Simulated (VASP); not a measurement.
**CdF2: optical spectrum**

What does the band structure of CdF2 give for its optical response? The cell is of the fluorite type, one of the forms listed for this formula. The start is a cell from a database of measured crystal structures.

Main program and level: VASP 6.6.1; PBE; plane waves and PAW (Cd, F).

### 1. The structure

It takes space group Fm-3m (No. 225, cubic). The conventional cell has a = 5.388 Å, b = 5.388 Å, c = 5.388 Å, α = 90.00°, β = 90.00°, γ = 90.00°. Nearest to Cd lie 8 F at 2.33 Å. Nearest to F lie 4 Cd at 2.33 Å. Farther neighbours and most contacts between anions are not listed.

Coordinates:

```xyz
3
Lattice="0.0000 2.6940 2.6940 2.6940 0.0000 2.6940 2.6940 2.6940 0.0000" Properties=species:S:1:pos:R:3 pbc="T T T"
Cd    0.0000    0.0000    0.0000
F     4.0410    4.0410    4.0410
F     1.3470    1.3470    1.3470
```

### 2. Ground state

The ground state comes first.

Contents of INCAR:

```
SYSTEM = CdF2
PREC = Accurate
ENCUT = 520
EDIFF = 1E-07
NELM = 100
ISMEAR = 0
SIGMA = 0.05
LREAL = .FALSE.
ALGO = Normal
GGA = PE
NBANDS = 19
LORBIT = 11
LWAVE = .FALSE.
LCHARG = .FALSE.
KPAR = 4
```

Contents of POSCAR:

```
CdF2
1.0
    0.0000000000      2.6940000000      2.6940000000
    2.6940000000      0.0000000000      2.6940000000
    2.6940000000      2.6940000000      0.0000000000
Cd F
1 2
Direct
    0.0000000000      0.0000000000      0.0000000000
    0.7500000000      0.7500000000      0.7500000000
    0.2500000000      0.2500000000      0.2500000000
```

Contents of KPOINTS:

```
Automatic mesh
0
Gamma
7 7 7
0 0 0
```

PAW data sets: Cd and F (PBE family, release 64).

Run with:

```bash
$ mpirun -np 4 vasp_std
```

The log of the run:

```text
[banner, memory and clock lines left out]
running    4 mpi-ranks, on    1 nodes
 distrk:  each k-point on    1 cores,    4 groups
 distr:  one band on    1 cores,    1 groups

 POSCAR found type information on POSCAR CdF
 POSCAR found :  2 types and       3 ions
 LDA part: xc-table for (Slater+PW92), standard interpolation
 POSCAR, INCAR and KPOINTS ok, starting setup
 FFT: planning ... GRIDC
 FFT: planning ... GRID_SOFT
 FFT: planning ... GRID
 WAVECAR not read
 entering main loop
       N       E                     dE             d eps       ncg     rms          rms(c)
DAV:   1     0.190632334225E+03    0.19063E+03   -0.15872E+04   800   0.139E+03
DAV:   2    -0.435856970947E+01   -0.19499E+03   -0.18909E+03   807   0.350E+02
DAV:   3    -0.125284082210E+02   -0.81698E+01   -0.81454E+01   835   0.785E+01
DAV:   4    -0.125661088868E+02   -0.37701E-01   -0.37698E-01   829   0.542E+00
DAV:   5    -0.125662477474E+02   -0.13886E-03   -0.13886E-03   826   0.298E-01    0.103E+01
DAV:   6    -0.108283071374E+02    0.17379E+01   -0.43274E+00   940   0.391E+01    0.740E+00
DAV:   7    -0.108742760700E+02   -0.45969E-01   -0.89355E-01   790   0.891E+00    0.427E+00
DAV:   8    -0.108675778286E+02    0.66982E-02   -0.14335E-01   766   0.366E+00    0.714E-01
DAV:   9    -0.108585964128E+02    0.89814E-02   -0.36299E-02   897   0.239E+00    0.874E-02
DAV:  10    -0.108591746570E+02   -0.57824E-03   -0.30601E-03   790   0.631E-01    0.120E-01
DAV:  11    -0.108592697180E+02   -0.95061E-04   -0.13736E-04   808   0.128E-01    0.384E-02
DAV:  12    -0.108592929825E+02   -0.23264E-04   -0.45459E-05   790   0.603E-02    0.184E-02
DAV:  13    -0.108592949531E+02   -0.19707E-05   -0.71484E-06   808   0.222E-02    0.318E-03
DAV:  14    -0.108592947293E+02    0.22384E-06   -0.54281E-07   800   0.952E-03    0.952E-04
DAV:  15    -0.108592947623E+02   -0.32956E-07   -0.72989E-08   629   0.260E-03
   1 F= -.10859295E+02 E0= -.10859295E+02  d E =-.361693E-18
```

The job ended after 6 s (4 MPI ranks of AMD EPYC 7R43, shared host; peak memory 0.5 GiB; 22 s of CPU time).

Lines that name or quote the potential files are left out of all logs, and their timing lines are given in words.

From OUTCAR (step 2):

```text
ion  position               nearest neighbor table
   1  0.000  0.000  0.000-   2 2.33   2 2.33   2 2.33   2 2.33   3 2.33   3 2.33   3 2.33   3 2.33

  LATTYP: Found a face centered cubic cell.
 ALAT       =     5.3880000000

 Subroutine GETGRP returns: Found 48 space group operations
 (whereof 48 operations were pure point group operations)

The static configuration has the point symmetry O_h .

 Found     20 irreducible k-points:

   k-points           NKPTS =     20   k-points in BZ     NKDIM =     20   number of bands    NBANDS=     19

   dimension x,y,z NGX =    28 NGY =   28 NGZ =   28
   dimension x,y,z NGXF=    56 NGYF=   56 NGZF=   56

   ENCUT  =  520.0 eV  38.22 Ry    6.18 a.u.   7.08  7.08  7.08*2*pi/ulx,y,z

   NELECT =      26.0000    total number of electrons

 k-points in reciprocal lattice and weights: Automatic mesh
   0.00000000  0.00000000  0.00000000       0.003
   0.14285714  0.00000000  0.00000000       0.023
   0.28571429  0.00000000  0.00000000       0.023
   0.42857143  0.00000000  0.00000000       0.023
   0.14285714  0.14285714  0.00000000       0.017
   0.28571429  0.14285714  0.00000000       0.070
   0.42857143  0.14285714  0.00000000       0.070
  -0.42857143  0.14285714  0.00000000       0.070
  -0.28571429  0.14285714  0.00000000       0.070
[...]
-0.42857143  0.42857143  0.14285714       0.070
  -0.28571429  0.42857143  0.14285714       0.070

 average (electrostatic) potential at core
       1 -39.0146       2 -77.8943       3 -77.8943

 E-fermi :  -1.0676

 k-point     1 :       0.0000    0.0000    0.0000
  band No.  band energies     occupation
    ...
      9      -2.2822      2.00000
     10      -2.2822      2.00000
     11      -1.8104      2.00000
     12      -1.8104      2.00000
     13      -1.8104      2.00000
     14       1.7565      0.00000
     15      11.3922      0.00000
     16      11.3922      0.00000
     17      11.3922      0.00000
     18      16.3278      0.00000
    ...

 k-point     2 :       0.1429    0.0000    0.0000
  band No.  band energies     occupation
    ...
      9      -2.4196      2.00000
     10      -2.4196      2.00000
     11      -1.9658      2.00000
     12      -1.7944      2.00000
     13      -1.7944      2.00000
     14       2.4953      0.00000
     15      10.5132      0.00000
     16      11.6889      0.00000
     17      11.6889      0.00000
     18      17.5582      0.00000
    ...

 k-point     3 :       0.2857    0.0000    0.0000
  band No.  band energies     occupation
    ...
      9      -2.7686      2.00000
     10      -2.7686      2.00000
     11      -2.6322      2.00000
     12      -1.7501      2.00000
     13      -1.7501      2.00000
     14       4.0557      0.00000
     15       9.1877      0.00000
     16      12.4152      0.00000
     17      12.4152      0.00000
     18      17.3568      0.00000
    ...

  Total        1.5104471      1.5104471      1.5104471     -0.0000000     -0.0000000      0.0000000
  in kB       61.8861302     61.8861302     61.8861302     -0.0000000     -0.0000000      0.0000000
  external PRESSURE =      61.8861302 kB  Pullay stress =       0.0000000 kB

  energy-cutoff  :      520.00
  volume of cell :       39.10
      direct lattice vectors                 reciprocal lattice vectors
     0.000000000  2.694000000  2.694000000    -0.185597624  0.185597624  0.185597624
     2.694000000  0.000000000  2.694000000     0.185597624 -0.185597624  0.185597624
     2.694000000  2.694000000  0.000000000     0.185597624  0.185597624 -0.185597624

 POSITION                                       TOTAL-FORCE (eV/Angst)
 -----------------------------------------------------------------------------------
      0.00000      0.00000      0.00000         0.000000      0.000000      0.000000
      4.04100      4.04100      4.04100        -0.000000      0.000000     -0.000000
      1.34700      1.34700      1.34700         0.000000     -0.000000      0.000000
 -----------------------------------------------------------------------------------
    total drift:                                0.000000      0.000000      0.000000

  FREE ENERGIE OF THE ION-ELECTRON SYSTEM (eV)
  ---------------------------------------------------
  free  energy   TOTEN  =       -10.8592947623 eV

  energy  without entropy=      -10.8592947623  energy(sigma->0) =      -10.85929476

 total charge
# of ion       s       p       d       tot
------------------------------------------
    1        0.231   0.196   9.691  10.119
    2        1.740   4.344   0.000   6.083
    3        1.740   4.344   0.000   6.083
--------------------------------------------------
tot          3.711   8.883   9.691  22.286

[... 3 further parts left out ...]
```

The gap is read on the k-mesh alone, so it is an upper bound where the band edges lie off the mesh.

Numbers from this step:

```
free energy (TOTEN)            : -10.86 eV
Fermi energy                   : -1.068 eV
pressure                       : 6.189 GPa
gap on the k-mesh              : 3.126 eV
least direct gap on the k-mesh : 3.567 eV
```

The cell has a gap of 3.13 eV on this mesh and a pressure of +6.2 GPa, which holds the misfit of the given cell and coordinates with this functional, and any error of cutoff, mesh and data sets. Spin-orbit coupling is left out, which can shift or reorder these edges.

### 3. Spectrum

LOPTICS sums the direct transitions; the mesh is finer and NBANDS larger than for the ground state.

INCAR: that of step 2 with these lines changed.

```diff
@@ -10,4 +10,3 @@
 GGA = PE
-NBANDS = 19
-LORBIT = 11
+NBANDS = 32
 LWAVE = .FALSE.
@@ -15 +14,4 @@
 KPAR = 4
+LOPTICS = .TRUE.
+NEDOS = 2000
+CSHIFT = 0.2
```

POSCAR is that of step 2.

Contents of KPOINTS:

```
Automatic mesh
0
Gamma
10 10 10
0 0 0
```

Run with:

```bash
$ mpirun -np 4 vasp_std
```

The log of the run:

```text
[... set-up lines as in an earlier step ...]
 entering main loop
       N       E                     dE             d eps       ncg     rms          rms(c)
DAV:   1     0.203553331632E+03    0.20355E+03   -0.14050E+04  3192   0.830E+02
DAV:   2    -0.391720613887E+01   -0.20747E+03   -0.19311E+03  3384   0.256E+02
DAV:   3    -0.125329452873E+02   -0.86157E+01   -0.85787E+01  3728   0.540E+01
DAV:   4    -0.125661621924E+02   -0.33217E-01   -0.33216E-01  3368   0.355E+00
DAV:   5    -0.125662621692E+02   -0.99977E-04   -0.99977E-04  3696   0.164E-01    0.103E+01
DAV:   6    -0.108208552387E+02    0.17454E+01   -0.17696E+00  3504   0.233E+01    0.797E+00
DAV:   7    -0.108772478756E+02   -0.56393E-01   -0.93589E-01  3560   0.536E+00    0.411E+00
DAV:   8    -0.108657600899E+02    0.11488E-01   -0.94549E-02  3488   0.207E+00    0.797E-01
DAV:   9    -0.108586889339E+02    0.70712E-02   -0.16409E-02  3488   0.144E+00    0.967E-02
DAV:  10    -0.108592004756E+02   -0.51154E-03   -0.22733E-03  3536   0.407E-01    0.138E-01
DAV:  11    -0.108592863637E+02   -0.85888E-04   -0.14510E-04  3544   0.951E-02    0.362E-02
DAV:  12    -0.108593067428E+02   -0.20379E-04   -0.36467E-05  3448   0.357E-02    0.159E-02
DAV:  13    -0.108593077988E+02   -0.10560E-05   -0.97742E-07  3696   0.921E-03    0.422E-03
DAV:  14    -0.108593077264E+02    0.72337E-07   -0.46184E-07  3408   0.818E-03
   1 F= -.10859308E+02 E0= -.10859308E+02  d E =-.911206E-12
 optical routines
 imaginary and real dielectric function
 recalculating local potential from charge density
 direction            1
 direction            2
 direction            3
```

The job ended after 19 s (4 MPI ranks; peak memory 0.85 GiB).

OUTCAR, selected parts (step 3):

```text
The static configuration has the point symmetry O_h .

 Found     47 irreducible k-points:

   k-points           NKPTS =     47   k-points in BZ     NKDIM =     47   number of bands    NBANDS=     32

   NELECT =      26.0000    total number of electrons

 E-fermi :  -1.0965

 k-point     1 :       0.0000    0.0000    0.0000
  band No.  band energies     occupation
    ...
      9      -2.2821      2.00000
     10      -2.2821      2.00000
     11      -1.8104      2.00000
     12      -1.8104      2.00000
     13      -1.8104      2.00000
     14       1.7565      0.00000
     15      11.3923      0.00000
     16      11.3923      0.00000
     17      11.3923      0.00000
     18      16.3276      0.00000
    ...

 k-point     2 :       0.1000    0.0000    0.0000
  band No.  band energies     occupation
    ...
      9      -2.3504      2.00000
     10      -2.3504      2.00000
     11      -1.8626      2.00000
     12      -1.8028      2.00000
     13      -1.8028      2.00000
     14       2.1406      0.00000
     15      10.8994      0.00000
     16      11.5410      0.00000
     17      11.5410      0.00000
     18      17.0342      0.00000
    ...

  Total        1.5108093      1.5108093      1.5108093     -0.0000000      0.0000000      0.0000000
  in kB       61.9009730     61.9009730     61.9009730     -0.0000000      0.0000000      0.0000000
  external PRESSURE =      61.9009730 kB  Pullay stress =       0.0000000 kB

 POSITION                                       TOTAL-FORCE (eV/Angst)
 -----------------------------------------------------------------------------------
      0.00000      0.00000      0.00000         0.000000     -0.000000     -0.000000
      4.04100      4.04100      4.04100         0.000000      0.000000      0.000000
      1.34700      1.34700      1.34700        -0.000000     -0.000000     -0.000000
 -----------------------------------------------------------------------------------
    total drift:                                0.000000      0.000000      0.000000

  FREE ENERGIE OF THE ION-ELECTRON SYSTEM (eV)
  ---------------------------------------------------
  free  energy   TOTEN  =       -10.8593077264 eV

  energy  without entropy=      -10.8593077264  energy(sigma->0) =      -10.85930773

 plasma frequency squared (from intraband transitions) (eV^2)
  --------------------------------------------------------------------------------------
       0.000      -0.000      -0.000
      -0.000       0.000      -0.000
      -0.000      -0.000       0.000

[... 6 parts as in an earlier step ...]

[... 6 further parts left out ...]
```

These are independent-particle spectra without excitons or local fields, and fine structure depends on the mesh and on CSHIFT.

Numbers from this step:

| Property | Result |
| --- | --- |
| Fermi energy | -1.097 eV |
| pressure | 6.190 GPa |
| gap on the k-mesh | 3.075 eV |

The imaginary dielectric function, xx has structure finer than the step of the table below, so its rows give means over 0.5 eV, whole bins alone (the curve runs from 0 to 25.0 eV). Peaks (eV: height): 10.39: 2.43, 12.46: 2.17, 13.75: 2.67, 17.64: 1.27, 20.78: 1.10, 23.85: 1.08.

Absorption under the direct gap is the tail of the CSHIFT broadening, and fine structure depends on the mesh. The imaginary dielectric function, xx by photon energy; means over each step:

| photon energy (eV) | imaginary dielectric function, xx |
| --- | --- |
| 0.5 | 0.00467 |
| 1.0 | 0.00973 |
| 1.5 | 0.0158 |
| 2.0 | 0.0237 |
| 2.5 | 0.0357 |
| 3.0 | 0.0576 |
| 3.5 | 0.122 |
| 4.0 | 0.381 |
| 4.5 | 0.834 |
| 5.0 | 0.989 |
| 5.5 | 1.22 |
| 6.0 | 1.18 |
| 6.5 | 1.28 |
| 7.0 | 1.32 |
| 7.5 | 1.25 |
| 8.0 | 1.19 |
| 8.5 | 1.12 |
| 9.0 | 1.32 |
| 9.5 | 1.40 |
| 10.0 | 2.12 |
| 10.5 | 2.26 |
| 11.0 | 1.44 |
| 11.5 | 1.22 |
| 12.0 | 1.67 |
| 12.5 | 2.06 |
| 13.0 | 1.77 |
| 13.5 | 2.26 |
| 14.0 | 2.47 |
| 14.5 | 2.28 |
| 15.0 | 1.75 |
| 15.5 | 1.28 |
| 16.0 | 1.17 |
| 16.5 | 0.974 |
| 17.0 | 0.894 |
| 17.5 | 1.14 |
| 18.0 | 1.04 |
| 18.5 | 0.923 |
| 19.0 | 0.810 |
| 19.5 | 0.715 |
| 20.0 | 0.834 |
| 20.5 | 1.00 |
| 21.0 | 1.04 |
| 21.5 | 0.888 |
| 22.0 | 0.945 |
| 22.5 | 0.761 |
| 23.0 | 0.848 |
| 23.5 | 0.987 |
| 24.0 | 1.01 |
| 24.5 | 0.924 |

The real dielectric function, xx by photon energy:

| photon energy (eV) | real dielectric function, xx |
| --- | --- |
| 0 | 2.72 |
| 1 | 2.74 |
| 2 | 2.82 |
| 3 | 3.00 |
| 4 | 3.39 |
| 5 | 3.07 |
| 6 | 2.83 |
| 7 | 2.60 |
| 8 | 2.31 |
| 9 | 2.55 |
| 10 | 2.75 |
| 11 | 1.48 |
| 12 | 2.33 |
| 13 | 1.82 |
| 14 | 1.09 |
| 15 | 0.220 |
| 16 | 0.585 |
| 17 | 0.855 |
| 18 | 0.702 |
| 19 | 0.758 |
| 20 | 1.09 |
| 21 | 0.836 |
| 22 | 0.795 |
| 23 | 0.983 |
| 24 | 0.733 |

(Part 1 of 2 ends here.)

[Lines on the potential files, build, host, timing and source positions are cut from VASP's logs without a mark.]

[Logs are printed without paths, hosts, clocks, repeated set-up lines and the standing remarks that a program may print on its own settings, such as how far it seeks lower states.]

[Hosts, paths, dates, database ids (printed as entryN), source tags and the programs' standing remarks are cut or masked in the printed files.]
